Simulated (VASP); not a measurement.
# TePd (P6_3/mmc) in VASP: further runs, part 2 of 2

VASP 6.6.1. Earlier steps stand in the parts before.

**4. Single point, r2SCAN**

This run uses another cell than the first one, of 21.73 Å³/atom, 1.031 times its volume.

The input, POSCAR:

```
TePd
1.0
    4.1822878540      0.0000000000      0.0000000000
   -2.0911439270      3.6219675275      0.0000000000
    0.0000000000      0.0000000000      5.7389269938
Te Pd
2 2
Direct
    0.3333333333      0.6666666667      0.2500000000
    0.6666666667      0.3333333333      0.7500000000
    0.0000000000      0.0000000000      0.0000000000
    0.0000000000      0.0000000000      0.5000000000
```

The input, INCAR.step1:

```
PREC = Accurate
ENCUT = 520
ISMEAR = 0
SIGMA = 0.1
LREAL = F
LASPH = T
NELM = 100
NBANDS = 24
GGA = PE
ALGO = Normal
EDIFF = 1E-4
LWAVE = T
LCHARG = F
```

The input, INCAR.step2:

```
PREC = Accurate
ENCUT = 520
EDIFF = 1E-7
ISMEAR = 0
SIGMA = 0.1
LREAL = F
LASPH = T
NELM = 100
ALGO = Normal
ISIF = 2
LWAVE = F
LCHARG = F
METAGGA = R2SCAN
LMIXTAU = T
NBANDS = 24
ISTART = 1
```

The input, KPOINTS:

```
Automatic mesh
0
Gamma
  12 12 8
```

Potentials or basis: VASP PAW PBE potentials, release 64 (Te, Pd).

Started as:

```sh
cat potpaw_PBE.64/Te/POTCAR potpaw_PBE.64/Pd/POTCAR > POTCAR
cp INCAR.step1 INCAR
mpirun -np 1 vasp_std > vasp.out
cp INCAR.step2 INCAR
mpirun -np 1 vasp_std > vasp.out
```

OUTCAR:

```text
PREC = Accurate
   ENCUT = 520
   EDIFF = 1E-7
   ISMEAR = 0
   LREAL = F
   LASPH = T
   NELM = 100
   ISIF = 2
   METAGGA = R2SCAN
   ISTART = 1

 ion  position               nearest neighbor table
   1  0.333  0.667  0.250-   3 2.81   4 2.81   3 2.81   4 2.81   3 2.81   4 2.81
   2  0.667  0.333  0.750-   3 2.81   4 2.81   3 2.81   4 2.81   3 2.81   4 2.81
   3  0.000  0.000  0.000-   1 2.81   2 2.81   1 2.81   2 2.81   2 2.81   1 2.81   4 2.87   4 2.87

   4  0.000  0.000  0.500-   1 2.81   2 2.81   1 2.81   2 2.81   2 2.81   1 2.81   3 2.87   3 2.87

  LATTYP: Found a hexagonal cell.
 ALAT       =     4.1822878540
 C/A-ratio  =     1.3721979917

  Lattice vectors:

 A1 = (   4.1822878540,   0.0000000000,   0.0000000000)
 A2 = (  -2.0911439270,   3.6219675275,   0.0000000000)
 A3 = (   0.0000000000,   0.0000000000,   5.7389269938)

Analysis of symmetry for initial positions (statically):
=====================================================================
 Subroutine PRICEL returns:
 Original cell was already a primitive cell.

 Routine SETGRP: Setting up the symmetry group for a
 hexagonal supercell.

 Subroutine GETGRP returns: Found 24 space group operations
 (whereof 12 operations were pure point group operations)
 out of a pool of 24 trial point group operations.

The static configuration has the point symmetry D_3d.
 The point group associated with its full space group is D_6h.

Analysis of symmetry for dynamics (positions and initial velocities):
=====================================================================
 Subroutine PRICEL returns:
 Original cell was already a primitive cell.

 Routine SETGRP: Setting up the symmetry group for a
 hexagonal supercell.

 Subroutine GETGRP returns: Found 24 space group operations
 (whereof 12 operations were pure point group operations)
 out of a pool of 24 trial point group operations.

The dynamic configuration has the point symmetry D_3d.
 The point group associated with its full space group is D_6h.

 Subroutine INISYM returns: Found 24 space group operations
 (whereof 12 operations are pure point group operations),
 and found     1 'primitive' translations

----------------------------------------------------------------------------------------

                                     Primitive cell

  volume of cell :      86.9339

  direct lattice vectors                    reciprocal lattice vectors
     4.182287854  0.000000000  0.000000000     0.239103580  0.138046516  0.000000000
    -2.091143927  3.621967527  0.000000000     0.000000000  0.276093033  0.000000000
     0.000000000  0.000000000  5.738926994     0.000000000  0.000000000  0.174248601

  length of vectors
     4.182287854  4.182287854  5.738926994     0.276093033  0.276093033  0.174248601

  position of ions in fractional coordinates (direct lattice)
     0.333333333  0.666666667  0.250000000
     0.666666667  0.333333333  0.750000000
     0.000000000  0.000000000  0.000000000
     0.000000000  0.000000000  0.500000000

  ion indices of the primitive-cell ions
   primitive index   ion index
                 1           1
                 2           2
                 3           3
                 4           4

----------------------------------------------------------------------------------------

 KPOINTS: Automatic mesh

Automatic generation of k-mesh.
 Grid dimensions read from file:
 generate k-points for:   12   12    8

 Generating k-lattice:

  Cartesian coordinates                     Fractional coordinates (reciprocal lattice)
     0.019925298  0.011503876  0.000000000     0.083333333  0.000000000  0.000000000
     0.000000000  0.023007753  0.000000000     0.000000000  0.083333333  0.000000000
     0.000000000  0.000000000  0.021781075     0.000000000  0.000000000  0.125000000

  Length of vectors
     0.023007753  0.023007753  0.021781075

  Shift w.r.t. Gamma in fractional coordinates (k-lattice)
     0.000000000  0.000000000  0.000000000

 Subroutine IBZKPT returns following result:
 ===========================================

 Found     95 irreducible k-points:

 Following reciprocal coordinates:
            Coordinates               Weight
  0.000000  0.000000  0.000000      1.000000
  0.083333  0.000000  0.000000      6.000000
  0.166667  0.000000  0.000000      6.000000
  0.250000  0.000000  0.000000      6.000000
  0.333333  0.000000  0.000000      6.000000
  0.416667  0.000000  0.000000      6.000000
[... 16 lines left out ...]
  0.250000  0.000000  0.125000     12.000000
  0.333333  0.000000  0.125000     12.000000
 [... further k-points ...]
   k-points           NKPTS =     95   k-points in BZ     NKDIM =     95   number of bands    NBANDS=     24
   number of dos      NEDOS =    301   number of ions     NIONS =      4
   total plane-waves  NPLWV =  49152
   dimension x,y,z NGX =    32 NGY =   32 NGZ =   48
   dimension x,y,z NGXF=    64 NGYF=   64 NGZF=   96
   ions per type =               2   2
   NGX,Y,Z   is equivalent  to a cutoff of  12.72, 12.72, 13.90 a.u.
   NGXF,Y,Z  is equivalent  to a cutoff of  25.44, 25.44, 27.81 a.u.
 SYSTEM =  unknown system
   PREC   = accura    normal or accurate (medium, high low for compatibility)
   ISTART =      1    job   : 0-new  1-cont  2-samecut
   ICHARG =      0    charge: 1-file 2-atom 10-const
   ISPIN  =      1    spin polarized calculation?
   LNONCOLLINEAR =      F non collinear calculations
   LSORBIT =      F    spin-orbit coupling
   LASPH  =      T    aspherical Exc in radial PAW
   ENCUT  =  520.0 eV  38.22 Ry    6.18 a.u.   7.78  7.78 10.67*2*pi/ulx,y,z
   NELM   =    100;   NELMIN=  2; NELMDL=  0     # of ELM steps
   EDIFF  = 0.1E-06   stopping-criterion for ELM
   LREAL  =      F    real-space projection
   EDIFFG = 0.1E-05   stopping-criterion for IOM
   NSW    =      0    number of steps for IOM
   IBRION =     -1    ionic relax: 0-MD 1-quasi-New 2-CG
   NFREE  =      0    steps in history (QN), initial steepest desc. (CG)
   ISIF   =      2    stress and relaxation
   ISYM   =      2    0-nonsym 1-usesym 2-fastsym
   POTIM  = 0.5000    time-step for ionic-motion
   TEBEG  =    0.0;   TEEND  =   0.0 temperature during run
   PSTRESS=    0.0 pullay stress
   NELECT =      32.0000    total number of electrons
   NUPDOWN=      -1.0000    fix difference up-down
   EMIN   =  10.00;   EMAX   =-10.00  energy-range for DOS
   EFERMI =   0.00;   METHOD = LEGACY
   ISMEAR =     0;   SIGMA  =   0.10  broadening in eV -4-tet -1-fermi 0-gaus
   EFERMI_NEDOS =   21; number of points for ismear=-14 and -15
   IALGO  =     38    algorithm
   IMIX   =      4    mixing-type and parameters
     AMIX     =   0.40;   BMIX     =  1.00
     AMIX_MAG =   1.60;   BMIX_MAG =  1.00
  volume/ion in A,a.u.               =      21.73       146.66
  Fermi-wavevector in a.u.,A,eV,Ry     =   1.173262  2.217144 18.729022  1.376544
  Thomas-Fermi vector in A             =   2.309678
   LORBIT       =      0    0 simple, 1 ext, 2 COOP (PROOUT), +10 PAW based schemes
   METAGGA = R2SCAN    functional components
   LHFCALC =     F    Hartree Fock is set to
   AEXX    =    0.0000 exact exchange contribution
   IVDW    =     0    specifies the selected vdW correction
   LEPSILON=     F    determine dielectric tensor
   LRPA    =     F    only Hartree local field effects (RPA)
 non-spin polarized calculation
 Gauss-broadening in eV      SIGMA  =   0.10
  energy-cutoff  :      520.00
  volume of cell :       86.93
 maximum number of plane-waves:      2374
 NGX is ok and might be reduce to    32
   NGX = 15   NGY = 15   NGZ = 21

 number of electron      31.9999994 magnetization

 Free energy of the ion-electron system (eV)
  ---------------------------------------------------
  ext. energy  EPLUGINS =         0.00000000
  ---------------------------------------------------
  free energy    TOTEN  =       -98.17432272 eV

  energy without entropy =      -98.16131278  energy(sigma->0) =      -98.16781775

 E-fermi :   8.7271     XC(G=0): -11.6379

 val. band max:        8.7216100603   @ k =   0.0000   0.0000   0.1250
 cond. band min:       8.7296296564   @ k =   0.3333   0.2500   0.0000
 fundamental gap:      0.0080195961
 Fermi energy:         8.7270978127

 k-point     1 :       0.0000    0.0000    0.0000
  band No.  band energies     occupation
      1      -5.0893      2.00000
      2      -2.7308      2.00000
      3       2.1082      2.00000
      4       3.2035      2.00000
      5       3.2035      2.00000
      6       4.2719      2.00000
[... 637 lines left out ...]
     23      16.3559      0.00000
     24      17.5301      0.00000

 [... further k-points ...]
[... 5 lines left out ...]
  --------------------------------------------------------------------------------------
  -------------------------------------------------------------------------------------
  Total        0.0398138      0.0398138      0.0654369      0.0000000     -0.0000000      0.0000000
  in kB        0.7337620      0.7337620      1.2059914      0.0000000     -0.0000000      0.0000000
  external PRESSURE =       0.8911718 kB  Pullay stress =       0.0000000 kB

 VOLUME and BASIS-vectors are now :
 -----------------------------------------------------------------------------
  energy-cutoff  :      520.00
  volume of cell :       86.93
      direct lattice vectors                 reciprocal lattice vectors
     4.182287854  0.000000000  0.000000000     0.239103580  0.138046516  0.000000000
    -2.091143927  3.621967527  0.000000000     0.000000000  0.276093033  0.000000000
     0.000000000  0.000000000  5.738926994     0.000000000  0.000000000  0.174248601

 POSITION                                       TOTAL-FORCE (eV/Angst)
 -----------------------------------------------------------------------------------
     -0.00000      2.41465      1.43473        -0.000000      0.000000      0.000000
      2.09114      1.20732      4.30420         0.000000     -0.000000      0.000000
      0.00000      0.00000      0.00000        -0.000000      0.000000      0.000000
      0.00000      0.00000      2.86946        -0.000000      0.000000      0.000000
 -----------------------------------------------------------------------------------
    total drift:                               -0.000000      0.000000     -0.000000

  FREE ENERGIE OF THE ION-ELECTRON SYSTEM (eV)
  ---------------------------------------------------
  free  energy   TOTEN  =       -98.1743227240 eV

  energy  without entropy=      -98.1613127825  energy(sigma->0) =      -98.16781775
```

Run time: 13 min. Hardware: 1 thread of AMD EPYC 7R13 (Zen 3), shared host; peak memory 0.32 GiB.

What came out:

- Free energy: -98.1743 eV
- Pressure: 0.1 GPa
- Band gap on the k mesh: none (metal or under the smearing width)

Levels at points of the mesh, in eV from the Fermi level:
| k point | band 14 | band 15 | band 16 | band 17 | band 18 | band 19 |
| --- | --- | --- | --- | --- | --- | --- |
| (0.00, 0.00, 0.00) | -1.19 | -0.39 | 0.37 | 1.76 | 1.76 | 2.79 |
| (0.50, 0.00, 0.00) | -2.23 | -2.22 | -1.54 | 0.81 | 2.20 | 4.17 |
| (0.00, 0.00, 0.50) | -1.84 | 0.81 | 0.81 | 0.81 | 0.81 | 4.82 |
| (0.50, 0.00, 0.50) | -2.67 | -0.44 | -0.44 | 0.47 | 0.47 | 3.61 |

Caveat: the PAW data sets were made with another functional, which shifts forces and pressure a little. The run has no spin-orbit coupling, so splittings on Te are missing.

**5. Single point, r2SCAN**

This run uses another cell than the first one, of 21.17 Å³/atom, 1.004 times its volume.

The input, POSCAR:

```
TePd
1.0
    4.1521000000      0.0000000000      0.0000000000
   -2.0760500000      3.5958240791      0.0000000000
    0.0000000000      0.0000000000      5.6719000000
Te Pd
2 2
Direct
    0.3333333333      0.6666666667      0.2500000000
    0.6666666667      0.3333333333      0.7500000000
    0.0000000000      0.0000000000      0.0000000000
    0.0000000000      0.0000000000      0.5000000000
```

INCAR.step1 is that of step 4.

INCAR.step2 is that of step 4.

The input, KPOINTS:

```
regular mesh
0
Gamma
  6 6 4
```

Potentials or basis: VASP PAW PBE potentials, release 64 (Te, Pd).

Started as:

```sh
cat potpaw_PBE.64/Te/POTCAR potpaw_PBE.64/Pd/POTCAR > POTCAR
cp INCAR.step1 INCAR
mpirun -np 1 vasp_std > vasp.out
cp INCAR.step2 INCAR
mpirun -np 1 vasp_std > vasp.out
```

OUTCAR:

```text
PREC = Accurate
   ENCUT = 520
   EDIFF = 1E-7
   ISMEAR = 0
   LREAL = F
   LASPH = T
   NELM = 100
   ISIF = 2
   METAGGA = R2SCAN
   ISTART = 1

 ion  position               nearest neighbor table
   1  0.333  0.667  0.250-   3 2.79   4 2.79   3 2.79   4 2.79   3 2.79   4 2.79
   2  0.667  0.333  0.750-   3 2.79   4 2.79   3 2.79   4 2.79   3 2.79   4 2.79
   3  0.000  0.000  0.000-   1 2.79   2 2.79   2 2.79   1 2.79   2 2.79   1 2.79   4 2.84   4 2.84

   4  0.000  0.000  0.500-   1 2.79   2 2.79   2 2.79   1 2.79   2 2.79   1 2.79   3 2.84   3 2.84

  LATTYP: Found a hexagonal cell.
 ALAT       =     4.1521000000
 C/A-ratio  =     1.3660316466

  Lattice vectors:

 A1 = (   4.1521000000,   0.0000000000,   0.0000000000)
 A2 = (  -2.0760500000,   3.5958240791,   0.0000000000)
 A3 = (   0.0000000000,   0.0000000000,   5.6719000000)

Analysis of symmetry for initial positions (statically):
=====================================================================
 Subroutine PRICEL returns:
 Original cell was already a primitive cell.

 Routine SETGRP: Setting up the symmetry group for a
 hexagonal supercell.

 Subroutine GETGRP returns: Found 24 space group operations
 (whereof 12 operations were pure point group operations)
 out of a pool of 24 trial point group operations.

The static configuration has the point symmetry D_3d.
 The point group associated with its full space group is D_6h.

Analysis of symmetry for dynamics (positions and initial velocities):
=====================================================================
 Subroutine PRICEL returns:
 Original cell was already a primitive cell.

 Routine SETGRP: Setting up the symmetry group for a
 hexagonal supercell.
[... 120 lines left out ...]
   EFERMI =   0.00;   METHOD = LEGACY
   ISMEAR =     0;   SIGMA  =   0.10  broadening in eV -4-tet -1-fermi 0-gaus
   EFERMI_NEDOS =   21; number of points for ismear=-14 and -15
   IALGO  =     38    algorithm
   IMIX   =      4    mixing-type and parameters
     AMIX     =   0.40;   BMIX     =  1.00
     AMIX_MAG =   1.60;   BMIX_MAG =  1.00
  volume/ion in A,a.u.               =      21.17       142.87
  Fermi-wavevector in a.u.,A,eV,Ry     =   1.183568  2.236619 19.059494  1.400833
  Thomas-Fermi vector in A             =   2.319800
   LORBIT       =      0    0 simple, 1 ext, 2 COOP (PROOUT), +10 PAW based schemes
   METAGGA = R2SCAN    functional components
   LHFCALC =     F    Hartree Fock is set to
   AEXX    =    0.0000 exact exchange contribution
   IVDW    =     0    specifies the selected vdW correction
   LEPSILON=     F    determine dielectric tensor
   LRPA    =     F    only Hartree local field effects (RPA)
 non-spin polarized calculation
 Gauss-broadening in eV      SIGMA  =   0.10
  energy-cutoff  :      520.00
  volume of cell :       84.68
 maximum number of plane-waves:      2301
 NGX is ok and might be reduce to    32
   NGX = 15   NGY = 15   NGZ = 21

 number of electron      31.9999994 magnetization

 Free energy of the ion-electron system (eV)
  ---------------------------------------------------
  ext. energy  EPLUGINS =         0.00000000
  ---------------------------------------------------
  free energy    TOTEN  =       -98.13187862 eV

  energy without entropy =      -98.11360136  energy(sigma->0) =      -98.12273999

 E-fermi :   9.0857     XC(G=0): -11.7868

 val. band max:        8.9794094070   @ k =   0.3333  -0.0000   0.5000
 cond. band min:       9.1196429875   @ k =   0.3333  -0.0000   0.5000
 fundamental gap:      0.1402335804
 Fermi energy:         9.0856869234

 k-point     1 :       0.0000    0.0000    0.0000
  band No.  band energies     occupation
      1      -4.8847      2.00000
      2      -2.3741      2.00000
      3       2.3147      2.00000
      4       3.4011      2.00000
      5       3.4011      2.00000
      6       4.4581      2.00000
[... 556 lines left out ...]
     23      17.5936      0.00000
     24      17.5936      0.00000

------------------------ aborting loop because EDIFF is reached ----------------------------------------

  FORCE on cell =-STRESS in cart. coord.  units (eV):
  Direction    XX          YY          ZZ          XY          YZ          ZX
  --------------------------------------------------------------------------------------
  -------------------------------------------------------------------------------------
  Total        1.4960133      1.4960133      1.6167190     -0.0000000      0.0000000      0.0000000
  in kB       28.3042232     28.3042232     30.5879464     -0.0000000      0.0000000      0.0000000
  external PRESSURE =      29.0654642 kB  Pullay stress =       0.0000000 kB

 VOLUME and BASIS-vectors are now :
 -----------------------------------------------------------------------------
  energy-cutoff  :      520.00
  volume of cell :       84.68
      direct lattice vectors                 reciprocal lattice vectors
     4.152100000  0.000000000  0.000000000     0.240841984  0.139050184  0.000000000
    -2.076050000  3.595824079  0.000000000     0.000000000  0.278100368  0.000000000
     0.000000000  0.000000000  5.671900000     0.000000000  0.000000000  0.176307763

 POSITION                                       TOTAL-FORCE (eV/Angst)
 -----------------------------------------------------------------------------------
     -0.00000      2.39722      1.41797         0.000000     -0.000000      0.000000
      2.07605      1.19861      4.25392        -0.000000      0.000000      0.000000
      0.00000      0.00000      0.00000         0.000000      0.000000      0.000000
      0.00000      0.00000      2.83595        -0.000000      0.000000      0.000000
 -----------------------------------------------------------------------------------
    total drift:                               -0.000000      0.000000     -0.000000

  FREE ENERGIE OF THE ION-ELECTRON SYSTEM (eV)
  ---------------------------------------------------
  free  energy   TOTEN  =       -98.1318786183 eV

  energy  without entropy=      -98.1136013613  energy(sigma->0) =      -98.12273999
```

OUTCAR.step1:

```text
PREC = Accurate
   ENCUT = 520
   ISMEAR = 0
   LREAL = F
[... 795 lines left out ...]
     -0.00000      2.39722      1.41797         0.000000     -0.000000      0.000000
      2.07605      1.19861      4.25392        -0.000000      0.000000      0.000000
      0.00000      0.00000      0.00000         0.000000      0.000000      0.000000
      0.00000      0.00000      2.83595        -0.000000      0.000000      0.000000
 -----------------------------------------------------------------------------------
    total drift:                               -0.000000      0.000000     -0.000000

  FREE ENERGIE OF THE ION-ELECTRON SYSTEM (eV)
  ---------------------------------------------------
  free  energy   TOTEN  =       -18.0765480128 eV

  energy  without entropy=      -18.0532947893  energy(sigma->0) =      -18.06492140
```

It took 3.4 min on 1 thread of AMD EPYC 7R13 (Zen 3), shared host; peak memory 0.19 GiB.

Results:

```yaml
Free_energy: -98.1319 eV
Pressure: 2.9 GPa
Band_gap_on_the_k_mesh: none (metal or under the smearing width)
```

Caveat: the PAW data sets were made with another functional, which shifts forces and pressure a little. The run has no spin-orbit coupling, so splittings on Te are missing.

**6. The runs side by side**

```tsv
cell	k mesh	gap on the mesh (eV)	pressure (GPa)
P6_3/mmc, 21.08 Å³/atom	12 × 12 × 8	none	3.6
P6_3/mmc, 21.73 Å³/atom	12 × 12 × 8	none	0.1
P6_3/mmc, 21.17 Å³/atom	6 × 6 × 4	none	2.9
```

Alike in all rows: task single point; level r2SCAN; potentials or basis VASP PAW PBE potentials, release 64 (Te, Pd); no spin polarisation; cutoff (eV) 520; smearing gaussian 0.1 eV.

Every run on the cell as given and a fine mesh finds a metal.

Caveats: the PAW data sets were made with another functional, which shifts forces and pressure a little.

Absolute energies hang on the potentials; compare differences alone.
